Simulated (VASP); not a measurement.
# Ca3Ge in VASP: single point with PBEsol

Aim: the single point of Ca3Ge with PBEsol.

Everything below comes from runs of VASP 6.6.1. Logs are shortened: lines on timing, memory, paths and dates and some standing lists are left out, and cuts for length are marked.

## Step 1: The cell of the first run

The cell holds a slab with vacuum, 4 atoms: a = 3.857 Å, b = 3.857 Å, c = 24.455 Å, α = 90.00°, β = 90.00°, γ = 90.00°.

## Step 2: Single point, PBEsol

Input file INCAR:

```
PREC = Accurate
ENCUT = 520
EDIFF = 1E-6
ISMEAR = 0
SIGMA = 0.1
LREAL = F
LASPH = T
NELM = 100
ALGO = Normal
ISIF = 2
LWAVE = F
LCHARG = F
LDIPOL = T
IDIPOL = 3
DIPOL = 0.5 0.5 0.507
GGA = PS
NBANDS = 30
```

Input file KPOINTS:

```
Automatic mesh
0
Gamma
  8 8 1
```

Input file POSCAR:

```
Ca3Ge
1.0
    3.8570176995      0.0000000000      0.0000000000
    0.0000000000      3.8570176995      0.0000000000
    0.0000000000      0.0000000000     24.4546467410
Ca Ge
3 1
Direct
    0.5000000000      0.5000000000      0.3475822035
    0.0000000000      0.0000000000      0.4557810898
    0.5000000000      0.5000000000      0.5640455147
    0.6666666667      0.8333333333      0.6605364924
```

Potentials or basis: VASP PAW PBE potentials, release 64 (Ca_sv, Ge_d).

Command:

```sh
$ cat potpaw_PBE.64/Ca_sv/POTCAR potpaw_PBE.64/Ge_d/POTCAR > POTCAR
$ mpirun -np 1 vasp_std > vasp.out
```

OUTCAR:

```text
PREC = Accurate
   ENCUT = 520
   EDIFF = 1E-6
   ISMEAR = 0
   LREAL = F
   LASPH = T
   NELM = 100
   ISIF = 2
   GGA = PS

 ion  position               nearest neighbor table
   1  0.500  0.500  0.348-
   2  0.000  0.000  0.456-
   3  0.500  0.500  0.564-   4 2.76
   4  0.667  0.833  0.661-   3 2.76

  LATTYP: Found a simple tetragonal cell.
 ALAT       =     3.8570176995
 C/A-ratio  =     6.3402993313

  Lattice vectors:

 A1 = (   3.8570176995,   0.0000000000,   0.0000000000)
 A2 = (   0.0000000000,   3.8570176995,   0.0000000000)
 A3 = (   0.0000000000,   0.0000000000,  24.4546467410)

Analysis of symmetry for initial positions (statically):
=====================================================================
 Subroutine PRICEL returns:
 Original cell was already a primitive cell.

 Routine SETGRP: Setting up the symmetry group for a
 simple tetragonal supercell.

 Subroutine GETGRP returns: Found  1 space group operations
 (whereof  1 operations were pure point group operations)
 out of a pool of 16 trial point group operations.

The static configuration has the point symmetry C_1 .

Analysis of symmetry for dynamics (positions and initial velocities):
=====================================================================
 Subroutine PRICEL returns:
 Original cell was already a primitive cell.

 Routine SETGRP: Setting up the symmetry group for a
 simple tetragonal supercell.

 Subroutine GETGRP returns: Found  1 space group operations
 (whereof  1 operations were pure point group operations)
 out of a pool of 16 trial point group operations.

The dynamic configuration has the point symmetry C_1 .

 Subroutine INISYM returns: Found  1 space group operations
 (whereof  1 operations are pure point group operations),
 and found     1 'primitive' translations

----------------------------------------------------------------------------------------

                                     Primitive cell

  volume of cell :     363.8016

  direct lattice vectors                    reciprocal lattice vectors
     3.857017700  0.000000000  0.000000000     0.259267672  0.000000000  0.000000000
     0.000000000  3.857017700  0.000000000     0.000000000  0.259267672  0.000000000
     0.000000000  0.000000000 24.454646741     0.000000000  0.000000000  0.040892024

  length of vectors
     3.857017700  3.857017700 24.454646741     0.259267672  0.259267672  0.040892024

  position of ions in fractional coordinates (direct lattice)
     0.500000000  0.500000000  0.347582203
     0.000000000  0.000000000  0.455781090
     0.500000000  0.500000000  0.564045515
     0.666666667  0.833333333  0.660536492

  ion indices of the primitive-cell ions
   primitive index   ion index
                 1           1
                 2           2
                 3           3
                 4           4

----------------------------------------------------------------------------------------

 KPOINTS: Automatic mesh

Automatic generation of k-mesh.
 Grid dimensions read from file:
 generate k-points for:    8    8    1

 Generating k-lattice:

  Cartesian coordinates                     Fractional coordinates (reciprocal lattice)
     0.032408459  0.000000000  0.000000000     0.125000000  0.000000000  0.000000000
     0.000000000  0.032408459  0.000000000     0.000000000  0.125000000  0.000000000
     0.000000000  0.000000000  0.040892024     0.000000000  0.000000000  1.000000000

  Length of vectors
     0.032408459  0.032408459  0.040892024

  Shift w.r.t. Gamma in fractional coordinates (k-lattice)
     0.000000000  0.000000000  0.000000000

 Subroutine IBZKPT returns following result:
 ===========================================

 Found     34 irreducible k-points:

 Following reciprocal coordinates:
            Coordinates               Weight
  0.000000  0.000000  0.000000      1.000000
  0.125000  0.000000  0.000000      2.000000
  0.000000  0.125000  0.000000      2.000000
  0.250000  0.000000  0.000000      2.000000
  0.000000  0.250000  0.000000      2.000000
  0.375000  0.000000  0.000000      2.000000
[... 16 lines left out ...]
 -0.250000  0.250000  0.000000      2.000000
  0.375000  0.250000  0.000000      2.000000
 [... further k-points ...]
   k-points           NKPTS =     34   k-points in BZ     NKDIM =     34   number of bands    NBANDS=     30
   number of dos      NEDOS =    301   number of ions     NIONS =      4
   total plane-waves  NPLWV = 172800
   dimension x,y,z NGX =    30 NGY =   30 NGZ =  192
   dimension x,y,z NGXF=    60 NGYF=   60 NGZF=  384
   ions per type =               3   1
   NGX,Y,Z   is equivalent  to a cutoff of  12.93, 12.93, 13.05 a.u.
   NGXF,Y,Z  is equivalent  to a cutoff of  25.86, 25.86, 26.10 a.u.
 SYSTEM =  unknown system
   PREC   = accura    normal or accurate (medium, high low for compatibility)
   ISTART =      0    job   : 0-new  1-cont  2-samecut
   ICHARG =      2    charge: 1-file 2-atom 10-const
   ISPIN  =      1    spin polarized calculation?
   LNONCOLLINEAR =      F non collinear calculations
   LSORBIT =      F    spin-orbit coupling
   LASPH  =      T    aspherical Exc in radial PAW
   ENCUT  =  520.0 eV  38.22 Ry    6.18 a.u.   7.17  7.17 45.47*2*pi/ulx,y,z
   NELM   =    100;   NELMIN=  2; NELMDL= -5     # of ELM steps
   EDIFF  = 0.1E-05   stopping-criterion for ELM
   LREAL  =      F    real-space projection
   EDIFFG = 0.1E-04   stopping-criterion for IOM
   NSW    =      0    number of steps for IOM
   IBRION =     -1    ionic relax: 0-MD 1-quasi-New 2-CG
   NFREE  =      0    steps in history (QN), initial steepest desc. (CG)
   ISIF   =      2    stress and relaxation
   ISYM   =      2    0-nonsym 1-usesym 2-fastsym
   POTIM  = 0.5000    time-step for ionic-motion
   TEBEG  =    0.0;   TEEND  =   0.0 temperature during run
   PSTRESS=    0.0 pullay stress
   NELECT =      44.0000    total number of electrons
   NUPDOWN=      -1.0000    fix difference up-down
   EMIN   =  10.00;   EMAX   =-10.00  energy-range for DOS
   EFERMI =   0.00;   METHOD = LEGACY
   ISMEAR =     0;   SIGMA  =   0.10  broadening in eV -4-tet -1-fermi 0-gaus
   EFERMI_NEDOS =   21; number of points for ismear=-14 and -15
   IALGO  =     38    algorithm
   IMIX   =      4    mixing-type and parameters
     AMIX     =   0.40;   BMIX     =  1.00
     AMIX_MAG =   1.60;   BMIX_MAG =  1.00
  volume/ion in A,a.u.               =      90.95       613.76
  Fermi-wavevector in a.u.,A,eV,Ry     =   0.809601  1.529923  8.917982  0.655453
  Thomas-Fermi vector in A             =   1.918622
   LORBIT       =      0    0 simple, 1 ext, 2 COOP (PROOUT), +10 PAW based schemes
   GGA     = PS    functional components
   LHFCALC =     F    Hartree Fock is set to
   AEXX    =    0.0000 exact exchange contribution
   IVDW    =     0    specifies the selected vdW correction
   LEPSILON=     F    determine dielectric tensor
   LRPA    =     F    only Hartree local field effects (RPA)
 non-spin polarized calculation
 Gauss-broadening in eV      SIGMA  =   0.10
  energy-cutoff  :      520.00
  volume of cell :      363.80
 maximum number of plane-waves:      9836
 NGX is ok and might be reduce to    30
   NGX = 15   NGY = 15   NGZ = 91

 number of electron      44.0000017 magnetization

 dipolmoment           0.000000      0.000000      0.169191 electrons x Angstroem

 Free energy of the ion-electron system (eV)
  ---------------------------------------------------
  ext. energy  EPLUGINS =         0.00000000
  ---------------------------------------------------
  free energy    TOTEN  =        -8.98156226 eV

  energy without entropy =       -8.95746561  energy(sigma->0) =       -8.96951394

 E-fermi :  -1.3017     XC(G=0):  -4.0309

 val. band max:       -1.3165725206   @ k =  -0.2500   0.3750   0.0000
 cond. band min:      -1.2937166758   @ k =  -0.3750   0.1250   0.0000
 fundamental gap:      0.0228558449
 Fermi energy:        -1.3016908508

 k-point     1 :       0.0000    0.0000    0.0000
  band No.  band energies     occupation
      1     -43.6161      2.00000
      2     -42.9580      2.00000
      3     -42.6955      2.00000
      4     -25.8051      2.00000
      5     -25.7934      2.00000
      6     -25.7812      2.00000
[... 22 lines left out ...]
     29       1.1034      0.00000
     30       1.2106      0.00000

 k-point     2 :       0.1250    0.0000    0.0000
  band No.  band energies     occupation
      1     -43.6153      2.00000
      2     -42.9571      2.00000
      3     -42.6947      2.00000
      4     -25.8047      2.00000
      5     -25.7934      2.00000
      6     -25.7812      2.00000
[... 22 lines left out ...]
     29       1.0510      0.00000
     30       1.1495      0.00000

 k-point     3 :       0.0000    0.1250    0.0000
  band No.  band energies     occupation
      1     -43.6153      2.00000
      2     -42.9571      2.00000
      3     -42.6947      2.00000
      4     -25.8051      2.00000
      5     -25.7935      2.00000
      6     -25.7809      2.00000
[... 22 lines left out ...]
     29       1.0511      0.00000
     30       1.1396      0.00000

 k-point     4 :       0.2500    0.0000    0.0000
  band No.  band energies     occupation
      1     -43.6133      2.00000
      2     -42.9551      2.00000
      3     -42.6928      2.00000
      4     -25.8039      2.00000
      5     -25.7932      2.00000
      6     -25.7809      2.00000
[... 22 lines left out ...]
     29       0.9947      0.00000
     30       1.1523      0.00000

 k-point     5 :       0.0000    0.2500    0.0000
  band No.  band energies     occupation
      1     -43.6133      2.00000
      2     -42.9551      2.00000
      3     -42.6927      2.00000
      4     -25.8052      2.00000
      5     -25.7936      2.00000
      6     -25.7803      2.00000
[... 22 lines left out ...]
     29       1.0121      0.00000
     30       1.1507      0.00000
[... 526 lines left out ...]
     29       0.6351      0.00000
     30       0.8601      0.00000

 k-point    22 :       0.2500    0.2500    0.0000
  band No.  band energies     occupation
      1     -43.6106      2.00000
      2     -42.9522      2.00000
      3     -42.6899      2.00000
      4     -25.8042      2.00000
      5     -25.7934      2.00000
      6     -25.7800      2.00000
[... 22 lines left out ...]
     29       0.5264      0.00000
     30       0.9642      0.00000

 k-point    23 :      -0.2500    0.2500    0.0000
  band No.  band energies     occupation
      1     -43.6106      2.00000
      2     -42.9522      2.00000
      3     -42.6899      2.00000
      4     -25.8041      2.00000
      5     -25.7935      2.00000
      6     -25.7800      2.00000
[... 22 lines left out ...]
     29       0.5269      0.00000
     30       0.9979      0.00000

 k-point    24 :       0.3750    0.2500    0.0000
  band No.  band energies     occupation
      1     -43.6087      2.00000
      2     -42.9502      2.00000
      3     -42.6880      2.00000
      4     -25.8037      2.00000
      5     -25.7932      2.00000
      6     -25.7799      2.00000
[... 22 lines left out ...]
     29       0.5112      0.00000
     30       0.6291      0.00000

 [... further k-points ...]

------------------------ aborting loop because EDIFF is reached ----------------------------------------

 vacuum level on the upper side and lower side of the slab       (xc-potential included)         0.934        -1.017

  FORCE on cell =-STRESS in cart. coord.  units (eV):
  Direction    XX          YY          ZZ          XY          YZ          ZX
  --------------------------------------------------------------------------------------
  -------------------------------------------------------------------------------------
  Total       -2.4586540     -1.8487644      0.2857353      0.4203366      1.6836882      0.9336575
  in kB      -10.8278777     -8.1419324      1.2583744      1.8511566      7.4149393      4.1118144
  external PRESSURE =      -5.9038119 kB  Pullay stress =       0.0000000 kB

 VOLUME and BASIS-vectors are now :
 -----------------------------------------------------------------------------
  energy-cutoff  :      520.00
  volume of cell :      363.80
      direct lattice vectors                 reciprocal lattice vectors
     3.857017700  0.000000000  0.000000000     0.259267672  0.000000000  0.000000000
     0.000000000  3.857017700  0.000000000     0.000000000  0.259267672  0.000000000
     0.000000000  0.000000000 24.454646741     0.000000000  0.000000000  0.040892024

 POSITION                                       TOTAL-FORCE (eV/Angst)
 -----------------------------------------------------------------------------------
      1.92851      1.92851      8.50000         0.001452     -0.004267      0.029724
      0.00000      0.00000     11.14597         0.002585      0.008406     -0.167214
      1.92851      1.92851     13.79353        -0.405922     -0.717621      0.128858
      2.57135      3.21418     16.15319         0.401886      0.713483      0.008632
 -----------------------------------------------------------------------------------
    total drift:                                0.000007      0.000008     -0.001404

  FREE ENERGIE OF THE ION-ELECTRON SYSTEM (eV)
  ---------------------------------------------------
  free  energy   TOTEN  =        -8.9815622611 eV

  energy  without entropy=       -8.9574656143  energy(sigma->0) =       -8.96951394

 vacuum level on the upper side and lower side of the slab         3.470         1.412
```

Run time: 6.2 min. Hardware: 1 thread of AMD EPYC 9R45 (Zen 5), shared host; peak memory 0.6 GiB.

Results:

```yaml
Free_energy: -8.9816 eV
Largest_force: 0.834 eV/Å
Band_gap_on_the_k_mesh: zero (bands 22 and 23 overlap by 0.35 eV)
```

Forces in eV/Å, atoms in the order of the input:
```
Ca   0.001 -0.004  0.030
Ca   0.003  0.008 -0.167
Ca  -0.406 -0.718  0.129
Ge   0.402  0.713  0.009
```

Levels at points of the mesh, in eV from the Fermi level:
| k point | band 20 | band 21 | band 22 | band 23 | band 24 | band 25 |
| --- | --- | --- | --- | --- | --- | --- |
| (0.00, 0.00, 0.00) | -2.51 | -1.23 | 0.21 | 0.51 | 0.62 | 1.13 |
| (0.50, 0.00, 0.00) | -1.35 | -1.19 | -0.79 | 0.08 | 0.34 | 0.72 |
| (0.00, 0.50, 0.00) | -1.36 | -1.14 | -0.60 | -0.09 | 0.15 | 0.73 |
| (0.50, 0.50, 0.00) | -0.80 | -0.24 | -0.14 | 0.22 | 0.51 | 0.52 |

Caveat: the PAW data sets were made with another functional, which shifts forces and pressure a little.

The gap in the log of VASP goes by the Fermi energy; the results here count the filled bands.